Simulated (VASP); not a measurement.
# LaAl2 (Fd-3m) in VASP: further runs

Runs on LaAl2. Level: PBEsol. Tasks: single point.

All numbers are computed with VASP 6.6.1; they aren't measurements. Logs are shortened: lines on timing, memory, paths and dates and some standing lists are left out, and cuts for length are marked.

## Step 1: The cell of the first run

It takes space group Fd-3m (No. 227, cubic). Conventional cell: a = 8.129 Å, b = 8.129 Å, c = 8.129 Å, α = 90.00°, β = 90.00°, γ = 90.00°. La (site symmetry -43m) has 12 Al at 3.37 Å and 4 La at 3.52 Å within 4.4 Å. Within 3.8 Å of Al (site symmetry -3m) lie 6 Al at 2.87 Å and 6 La at 3.37 Å.

## Step 2: Single point, PBEsol

File INCAR:

```
PREC = Accurate
ENCUT = 520
EDIFF = 1E-6
ISMEAR = -1
SIGMA = 0.15
LREAL = F
LASPH = T
NELM = 80
ALGO = Normal
ISIF = 2
LWAVE = F
LCHARG = F
GGA = PS
NBANDS = 26
```

File KPOINTS:

```
regular mesh
0
Gamma
  5 5 5
```

File POSCAR:

```
LaAl2
1.0
    0.0000000000      4.0644640000      4.0644640000
    4.0644640000      0.0000000000      4.0644640000
    4.0644640000      4.0644640000      0.0000000000
La Al
2 4
Direct
    0.0000000000      0.0000000000      0.0000000000
    0.2500000000      0.2500000000      0.2500000000
    0.6250000000      0.6250000000      0.6250000000
    0.1250000000      0.6250000000      0.6250000000
    0.6250000000      0.1250000000      0.6250000000
    0.6250000000      0.6250000000      0.1250000000
```

Potentials or basis: VASP PAW PBE potentials, release 64 (La, Al).

The run is started by

```bash
$ cat potpaw_PBE.64/La/POTCAR potpaw_PBE.64/Al/POTCAR > POTCAR
$ mpirun -np 1 vasp_std > vasp.out
```

OUTCAR:

```text
PREC = Accurate
   ENCUT = 520
   EDIFF = 1E-6
   ISMEAR = -1
   LREAL = F
   LASPH = T
   NELM = 80
   ISIF = 2
   GGA = PS

 ion  position               nearest neighbor table
   1  0.000  0.000  0.000-   3 3.37   5 3.37   6 3.37   3 3.37   4 3.37   6 3.37   3 3.37   4 3.37
                             5 3.37   6 3.37   5 3.37   4 3.37   2 3.52   2 3.52   2 3.52   2 3.52
   2  0.250  0.250  0.250-   4 3.37   5 3.37   6 3.37   3 3.37   3 3.37   4 3.37   6 3.37   3 3.37
                             5 3.37   6 3.37   4 3.37   5 3.37   1 3.52   1 3.52   1 3.52   1 3.52
   3  0.625  0.625  0.625-   4 2.87   5 2.87   6 2.87   6 2.87   5 2.87   4 2.87   1 3.37   2 3.37
                             1 3.37   2 3.37   1 3.37   2 3.37
   4  0.125  0.625  0.625-   3 2.87   6 2.87   5 2.87   3 2.87   5 2.87   6 2.87   2 3.37   2 3.37
                             1 3.37   1 3.37   2 3.37   1 3.37
   5  0.625  0.125  0.625-   3 2.87   6 2.87   3 2.87   4 2.87   6 2.87   4 2.87   2 3.37   1 3.37
                             1 3.37   2 3.37   2 3.37   1 3.37
   6  0.625  0.625  0.125-   3 2.87   3 2.87   4 2.87   5 2.87   5 2.87   4 2.87   1 3.37   2 3.37
                             1 3.37   2 3.37   1 3.37   2 3.37

  LATTYP: Found a face centered cubic cell.
 ALAT       =     8.1289280000

  Lattice vectors:

 A1 = (   0.0000000000,   4.0644640000,   4.0644640000)
 A2 = (   4.0644640000,   0.0000000000,   4.0644640000)
 A3 = (   4.0644640000,   4.0644640000,   0.0000000000)

Analysis of symmetry for initial positions (statically):
=====================================================================
 Subroutine PRICEL returns:
 Original cell was already a primitive cell.

 Routine SETGRP: Setting up the symmetry group for a
 face centered cubic supercell.

 Subroutine GETGRP returns: Found 48 space group operations
 (whereof 24 operations were pure point group operations)
 out of a pool of 48 trial point group operations.

The static configuration has the point symmetry T_d .
 The point group associated with its full space group is O_h .

Analysis of symmetry for dynamics (positions and initial velocities):
=====================================================================
 Subroutine PRICEL returns:
 Original cell was already a primitive cell.

 Routine SETGRP: Setting up the symmetry group for a
 face centered cubic supercell.

 Subroutine GETGRP returns: Found 48 space group operations
 (whereof 24 operations were pure point group operations)
 out of a pool of 48 trial point group operations.

[... 97 lines left out ...]
   NSW    =      0    number of steps for IOM
   IBRION =     -1    ionic relax: 0-MD 1-quasi-New 2-CG
   NFREE  =      0    steps in history (QN), initial steepest desc. (CG)
   ISIF   =      2    stress and relaxation
   ISYM   =      2    0-nonsym 1-usesym 2-fastsym
   POTIM  = 0.5000    time-step for ionic-motion
   TEBEG  =    0.0;   TEEND  =   0.0 temperature during run
   PSTRESS=    0.0 pullay stress
   NELECT =      34.0000    total number of electrons
   NUPDOWN=      -1.0000    fix difference up-down
   EMIN   =  10.00;   EMAX   =-10.00  energy-range for DOS
   EFERMI =   0.00;   METHOD = LEGACY
   ISMEAR =    -1;   SIGMA  =   0.15  broadening in eV -4-tet -1-fermi 0-gaus
   EFERMI_NEDOS =   21; number of points for ismear=-14 and -15
   IALGO  =     38    algorithm
   IMIX   =      4    mixing-type and parameters
     AMIX     =   0.40;   BMIX     =  1.00
     AMIX_MAG =   1.60;   BMIX_MAG =  1.00
  volume/ion in A,a.u.               =      22.38       151.04
  Fermi-wavevector in a.u.,A,eV,Ry     =   1.035670  1.957132 14.593763  1.072611
  Thomas-Fermi vector in A             =   2.170024
   LORBIT       =      0    0 simple, 1 ext, 2 COOP (PROOUT), +10 PAW based schemes
   GGA     = PS    functional components
   LHFCALC =     F    Hartree Fock is set to
   AEXX    =    0.0000 exact exchange contribution
   IVDW    =     0    specifies the selected vdW correction
   LEPSILON=     F    determine dielectric tensor
   LRPA    =     F    only Hartree local field effects (RPA)
 non-spin polarized calculation
  energy-cutoff  :      520.00
  volume of cell :      134.29
 maximum number of plane-waves:      3695
 NGX is ok and might be reduce to    48
   NGX = 21   NGY = 21   NGZ = 21

 number of electron      33.9999999 magnetization

 Free energy of the ion-electron system (eV)
  ---------------------------------------------------
  ext. energy  EPLUGINS =         0.00000000
  ---------------------------------------------------
  free energy    TOTEN  =       -30.17512139 eV

  energy without entropy =      -29.90223703  energy(sigma->0) =      -30.03867921

 E-fermi :   8.0604     XC(G=0): -10.1693

 val. band max:        7.9510413307   @ k =   0.4000   0.0000   0.0000
 cond. band min:       8.0699375100   @ k =  -0.2000   0.2000   0.0000
 fundamental gap:      0.1188961793
 Fermi energy:         8.0603573897

 k-point     1 :       0.0000    0.0000    0.0000
  band No.  band energies     occupation
      1     -24.4808      2.00000
      2     -24.2099      2.00000
      3      -8.4899      2.00000
      4      -8.4899      2.00000
      5      -8.4899      2.00000
      6      -7.8930      2.00000
[... 279 lines left out ...]
     25      10.2553      0.00000
     26      10.2993      0.00000

------------------------ aborting loop because EDIFF is reached ----------------------------------------

  FORCE on cell =-STRESS in cart. coord.  units (eV):
  Direction    XX          YY          ZZ          XY          YZ          ZX
  --------------------------------------------------------------------------------------
  -------------------------------------------------------------------------------------
  Total       -1.3774722     -1.3774722     -1.3774722     -0.0000000      0.0000000     -0.0000000
  in kB      -16.4343894    -16.4343894    -16.4343894     -0.0000000      0.0000000     -0.0000000
  external PRESSURE =     -16.4343894 kB  Pullay stress =       0.0000000 kB

 VOLUME and BASIS-vectors are now :
 -----------------------------------------------------------------------------
  energy-cutoff  :      520.00
  volume of cell :      134.29
      direct lattice vectors                 reciprocal lattice vectors
     0.000000000  4.064464000  4.064464000    -0.123017451  0.123017451  0.123017451
     4.064464000  0.000000000  4.064464000     0.123017451 -0.123017451  0.123017451
     4.064464000  4.064464000  0.000000000     0.123017451  0.123017451 -0.123017451

 POSITION                                       TOTAL-FORCE (eV/Angst)
 -----------------------------------------------------------------------------------
      0.00000      0.00000      0.00000         0.000000      0.000000      0.000000
      2.03223      2.03223      2.03223        -0.000000     -0.000000     -0.000000
      5.08058      5.08058      5.08058        -0.000000      0.000000      0.000000
      5.08058      3.04835      3.04835        -0.000000      0.000000      0.000000
      3.04835      5.08058      3.04835        -0.000000      0.000000      0.000000
      3.04835      3.04835      5.08058        -0.000000      0.000000      0.000000
 -----------------------------------------------------------------------------------
    total drift:                               -0.000000     -0.000000     -0.000000

  FREE ENERGIE OF THE ION-ELECTRON SYSTEM (eV)
  ---------------------------------------------------
  free  energy   TOTEN  =       -30.1751213872 eV

  energy  without entropy=      -29.9022370349  energy(sigma->0) =      -30.03867921
```

OSZICAR:

```text
N       E                     dE             d eps       ncg     rms          rms(c)
DAV:   1     0.312919469824E+03    0.31292E+03   -0.11630E+04   520   0.158E+03
DAV:   2     0.168243677302E+02   -0.29610E+03   -0.28618E+03   800   0.280E+02
DAV:   3    -0.272469337812E+02   -0.44071E+02   -0.42566E+02   876   0.145E+02
DAV:   4    -0.301811904905E+02   -0.29343E+01   -0.28730E+01  1032   0.351E+01
DAV:   5    -0.303852121006E+02   -0.20402E+00   -0.20189E+00   832   0.815E+00    0.487E+00
DAV:   6    -0.302484567619E+02    0.13676E+00   -0.54391E-01  1000   0.423E+00    0.264E+00
DAV:   7    -0.301815646326E+02    0.66892E-01   -0.57191E-02   824   0.147E+00    0.799E-01
DAV:   8    -0.301741579097E+02    0.74067E-02   -0.19709E-02   944   0.100E+00    0.204E-01
DAV:   9    -0.301747515474E+02   -0.59364E-03   -0.22995E-03   984   0.350E-01    0.828E-02
DAV:  10    -0.301749925632E+02   -0.24102E-03   -0.10163E-03   840   0.173E-01    0.423E-02
DAV:  11    -0.301750692833E+02   -0.76720E-04   -0.41143E-04  1024   0.107E-01    0.386E-02
DAV:  12    -0.301751085976E+02   -0.39314E-04   -0.28519E-04   824   0.102E-01    0.119E-02
DAV:  13    -0.301751193263E+02   -0.10729E-04   -0.99966E-05  1040   0.542E-02    0.626E-03
DAV:  14    -0.301751211109E+02   -0.17846E-05   -0.24112E-05   872   0.254E-02    0.161E-03
DAV:  15    -0.301751213872E+02   -0.27627E-06   -0.32014E-06   840   0.147E-02
   1 F= -.30175121E+02 E0= -.30038679E+02  d E =-.272884E+00
```

It took 84 s on 1 thread of AMD EPYC 7R13 (Zen 3), shared host; peak memory 0.3 GiB.

What came out:

```
Free energy            : -30.1751 eV
Pressure               : -1.6 GPa
Band gap on the k mesh : zero (band 17 reaches 8.27 eV, above the bottom of band 18 at 6.12 eV)
```

Caveat: the PAW data sets were made with another functional, which shifts forces and pressure a little; spin-orbit coupling is left out, which moves the levels of the heavy elements.

(Continued in part 2 of 2.)
